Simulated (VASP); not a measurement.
# NaAsF6 (R-3) in VASP: single point with PBE

Aim: the single point of NaAsF6 with PBE.

All numbers are computed with VASP 6.6.1; they aren't measurements. Logs are shortened: lines on timing, memory, paths and dates and some standing lists are left out, and cuts for length are marked.

## Step 1: The crystal as given

The structure is trigonal, space group R-3 (No. 148). The conventional cell has a = 5.097 Å, b = 5.097 Å, c = 14.122 Å, α = 90.00°, β = 90.00°, γ = 120.00°. Around Na (site symmetry -3) lie 6 F at 2.28 Å. As (site symmetry -3) is surrounded by 6 F at 1.74 Å. Around F (site symmetry 1) lie 1 As at 1.74 Å.

The cell comes from a database or a generator and needn't be the stable form of this composition.

## Step 2: Single point, PBE

The input, INCAR:

```
SYSTEM = NaAsF6
PREC = Accurate ; ENCUT = 520
EDIFF = 1E-6 ; ISMEAR = 0
SIGMA = 0.01 ; LREAL = .False.
LASPH = .True. ; NELM = 100
ALGO = Normal ; ISIF = 2
LWAVE = .False. ; LCHARG = .False.
GGA = PE ; NBANDS = 37
```

The input, KPOINTS:

```
regular mesh
0
Gamma
  4 4 4
  0 0 0
```

The input, POSCAR:

```
NaAsF6
1.0
    2.5483170000      1.4712720000      4.7072950000
   -2.5483170000      1.4712720000      4.7072950000
    0.0000000000     -2.9425430000      4.7072950000
Na As F
1 1 6
Direct
    0.5000000000      0.5000000000      0.5000000000
    0.0000000000      0.0000000000      0.0000000000
    0.3481310000      0.0760720000      0.7900120000
    0.7900120000      0.3481310000      0.0760720000
    0.0760720000      0.7900120000      0.3481310000
    0.6518690000      0.9239280000      0.2099880000
    0.2099880000      0.6518690000      0.9239280000
    0.9239280000      0.2099880000      0.6518690000
```

Potentials or basis: VASP PAW PBE potentials, release 64 (Na_pv, As, F).

Run with:

```console
cat potpaw_PBE.64/Na_pv/POTCAR potpaw_PBE.64/As/POTCAR potpaw_PBE.64/F/POTCAR > POTCAR
mpirun -np 1 vasp_std > vasp.out
```

OUTCAR:

```text
SYSTEM = NaAsF6
   PREC = Accurate
   ENCUT = 520
   EDIFF = 1E-6
   ISMEAR = 0
   LREAL = .False.
   LASPH = .True.
   NELM = 100
   ISIF = 2
   GGA = PE

 ion  position               nearest neighbor table
   1  0.500  0.500  0.500-   5 2.28   8 2.28   7 2.28   4 2.28   3 2.28   6 2.28
   2  0.000  0.000  0.000-   4 1.74   7 1.74   5 1.74   8 1.74   3 1.74   6 1.74
   3  0.348  0.076  0.790-   2 1.74   1 2.28
   4  0.790  0.348  0.076-   2 1.74   1 2.28
   5  0.076  0.790  0.348-   2 1.74   1 2.28
   6  0.652  0.924  0.210-   2 1.74   1 2.28
   7  0.210  0.652  0.924-   2 1.74   1 2.28
   8  0.924  0.210  0.652-   2 1.74   1 2.28

  LATTYP: Found a trigonal (rhomboedric) cell.
 ALAT       =     5.5513229997
 COS(alpha) =     0.5785520108

  Lattice vectors:

 A1 = (   2.5483170000,   1.4712720000,   4.7072950000)
 A2 = (  -2.5483170000,   1.4712720000,   4.7072950000)
 A3 = (   0.0000000000,  -2.9425430000,   4.7072950000)

Analysis of symmetry for initial positions (statically):
=====================================================================
 Subroutine PRICEL returns:
 Original cell was already a primitive cell.

 Routine SETGRP: Setting up the symmetry group for a
 trigonal (rhombohedral) supercell.

 Subroutine GETGRP returns: Found  6 space group operations
 (whereof  6 operations were pure point group operations)
 out of a pool of 12 trial point group operations.

The static configuration has the point symmetry S_6 .

Analysis of symmetry for dynamics (positions and initial velocities):
=====================================================================
 Subroutine PRICEL returns:
 Original cell was already a primitive cell.

 Routine SETGRP: Setting up the symmetry group for a
 trigonal (rhombohedral) supercell.

 Subroutine GETGRP returns: Found  6 space group operations
 (whereof  6 operations were pure point group operations)
 out of a pool of 12 trial point group operations.

The dynamic configuration has the point symmetry S_6 .

 Subroutine INISYM returns: Found  6 space group operations
 (whereof  6 operations are pure point group operations),
 and found     1 'primitive' translations

----------------------------------------------------------------------------------------
[... 97 lines left out ...]
   NSW    =      0    number of steps for IOM
   IBRION =     -1    ionic relax: 0-MD 1-quasi-New 2-CG
   NFREE  =      0    steps in history (QN), initial steepest desc. (CG)
   ISIF   =      2    stress and relaxation
   ISYM   =      2    0-nonsym 1-usesym 2-fastsym
   POTIM  = 0.5000    time-step for ionic-motion
   TEBEG  =    0.0;   TEEND  =   0.0 temperature during run
   PSTRESS=    0.0 pullay stress
   NELECT =      54.0000    total number of electrons
   NUPDOWN=      -1.0000    fix difference up-down
   EMIN   =  10.00;   EMAX   =-10.00  energy-range for DOS
   EFERMI =   0.00;   METHOD = LEGACY
   ISMEAR =     0;   SIGMA  =   0.01  broadening in eV -4-tet -1-fermi 0-gaus
   EFERMI_NEDOS =   21; number of points for ismear=-14 and -15
   IALGO  =     38    algorithm
   IMIX   =      4    mixing-type and parameters
     AMIX     =   0.40;   BMIX     =  1.00
     AMIX_MAG =   1.60;   BMIX_MAG =  1.00
  volume/ion in A,a.u.               =      13.24        89.33
  Fermi-wavevector in a.u.,A,eV,Ry     =   1.307926  2.471621 23.275075  1.710670
  Thomas-Fermi vector in A             =   2.438627
   LORBIT       =      0    0 simple, 1 ext, 2 COOP (PROOUT), +10 PAW based schemes
   GGA     = PE    functional components
   LHFCALC =     F    Hartree Fock is set to
   AEXX    =    0.0000 exact exchange contribution
   IVDW    =     0    specifies the selected vdW correction
   LEPSILON=     F    determine dielectric tensor
   LRPA    =     F    only Hartree local field effects (RPA)
 non-spin polarized calculation
 Gauss-broadening in eV      SIGMA  =   0.01
  energy-cutoff  :      520.00
  volume of cell :      105.89
 maximum number of plane-waves:      2874
 NGX is ok and might be reduce to    42
   NGX = 21   NGY = 21   NGZ = 21

 number of electron      53.9999960 magnetization

 Free energy of the ion-electron system (eV)
  ---------------------------------------------------
  ext. energy  EPLUGINS =         0.00000000
  ---------------------------------------------------
  free energy    TOTEN  =       -35.58878140 eV

  energy without entropy =      -35.58878140  energy(sigma->0) =      -35.58878140

 E-fermi :  -2.9222     XC(G=0):  -8.7968

 val. band max:       -3.0487688419   @ k =   0.5000   0.5000   0.0000
 cond. band min:       2.6147988665   @ k =   0.0000   0.0000   0.0000
 fundamental gap:      5.6635677084
 Fermi energy:        -2.9222135834

 k-point     1 :       0.0000    0.0000    0.0000
  band No.  band energies     occupation
      1     -25.4109      2.00000
      2     -23.8183      2.00000
      3     -23.7576      2.00000
      4     -23.7576      2.00000
      5     -23.0366      2.00000
      6     -23.0366      2.00000
[... 549 lines left out ...]
     36      12.6750      0.00000
     37      13.0063      0.00000

------------------------ aborting loop because EDIFF is reached ----------------------------------------

  FORCE on cell =-STRESS in cart. coord.  units (eV):
  Direction    XX          YY          ZZ          XY          YZ          ZX
  --------------------------------------------------------------------------------------
  -------------------------------------------------------------------------------------
  Total        4.0956866      4.0956875      4.1269935      0.0000000      0.0000003     -0.0000000
  in kB       61.9681192     61.9681327     62.4417949      0.0000000      0.0000044     -0.0000000
  external PRESSURE =      62.1260156 kB  Pullay stress =       0.0000000 kB

 VOLUME and BASIS-vectors are now :
 -----------------------------------------------------------------------------
  energy-cutoff  :      520.00
  volume of cell :      105.89
      direct lattice vectors                 reciprocal lattice vectors
     2.548317000  1.471272000  4.707295000     0.196207929  0.113280688  0.070812068
    -2.548317000  1.471272000  4.707295000    -0.196207929  0.113280688  0.070812068
     0.000000000 -2.942543000  4.707295000     0.000000000 -0.226561376  0.070812092

 POSITION                                       TOTAL-FORCE (eV/Angst)
 -----------------------------------------------------------------------------------
      0.00000      0.00000      7.06094         0.000000      0.000000     -0.000000
      0.00000      0.00000      0.00000         0.000000      0.000000     -0.000000
      0.69329     -1.70053      5.71567         0.338732      0.511225      0.435809
      1.12605      1.45067      5.71567        -0.612100      0.037738      0.435809
     -1.81935      0.24985      5.71567         0.273368     -0.548963      0.435809
     -0.69329      1.70053      8.40622        -0.338732     -0.511225     -0.435809
     -1.12605     -1.45067      8.40622         0.612100     -0.037738     -0.435809
      1.81935     -0.24985      8.40622        -0.273368      0.548963     -0.435809
 -----------------------------------------------------------------------------------
    total drift:                                0.000000      0.000000     -0.000000

  FREE ENERGIE OF THE ION-ELECTRON SYSTEM (eV)
  ---------------------------------------------------
  free  energy   TOTEN  =       -35.5887813956 eV

  energy  without entropy=      -35.5887813956  energy(sigma->0) =      -35.58878140
```

stdout:

```text
POSCAR found type information on POSCAR NaAsF
 POSCAR found :  3 types and       8 ions
 scaLAPACK will be used
 LDA part: xc-table for (Slater+PW92), standard interpolation
 POSCAR, INCAR and KPOINTS ok, starting setup
 FFT: planning ... GRIDC
 FFT: planning ... GRID_SOFT
 FFT: planning ... GRID
 WAVECAR not read
 entering main loop
```

It took 72 s on 1 thread of Intel Xeon Platinum 8488C (Sapphire Rapids), shared host; peak memory 0.27 GiB.

Results:

```
Free energy            : -35.5888 eV
Pressure               : 6.2 GPa
Largest force          : 0.752 eV/Å
Band gap on the k mesh : 5.66 eV, indirect (least direct gap 5.74 eV)
```

Forces in eV/Å, atoms in the order of the input:
```
Na   0.000  0.000  0.000
As   0.000  0.000  0.000
F    0.339  0.511  0.436
F   -0.612  0.038  0.436
F    0.273 -0.549  0.436
F   -0.339 -0.511 -0.436
F    0.612 -0.038 -0.436
F   -0.273  0.549 -0.436
```
